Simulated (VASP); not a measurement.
LaAg, 2 atoms in the cell. The typed cell holds 2 atoms: a = 3.760 Å, b = 3.760 Å, c = 3.760 Å, α = 90.00°, β = 90.00°, γ = 90.00°.  The cell isn't the ideal one: atoms moved at random, drawn with an rms of 0.15 Å.

| Quantity | Value |
| --- | --- |
| Program | VASP 6.6.1 |
| Task | relaxation of the atoms |
| Functional | r2SCAN |
| Potentials or basis | VASP PAW PBE potentials, release 64 (La, Ag) |
| Cutoff | 520 eV |
| k mesh | 7 × 7 × 7 |
| Occupations | methfessel-paxton, width 0.1 eV |
| Spin | no spin polarisation |
| Further INCAR settings | ALGO = Normal; EDIFF = 1e-07; IBRION = 2; EDIFFG = -0.01; NSW = 60 |

Potentials or basis: VASP PAW PBE potentials, release 64 (La, Ag).

Command:

```bash
$ cat potpaw_PBE.64/La/POTCAR potpaw_PBE.64/Ag/POTCAR > POTCAR
$ mpirun -np 1 vasp_std > vasp.out
```

Hardware: 1 thread of AMD EPYC 9R45 96-Core Processor (Zen 5), on a shared host.

Task: How long does it take, and how much memory?

Result: Run time: 20 min on 1 thread of AMD EPYC 9R45 96-Core Processor (Zen 5), on a shared host, peak memory 0.3 GiB. Counts: scf iterations 77, k points 172, ion steps 7.
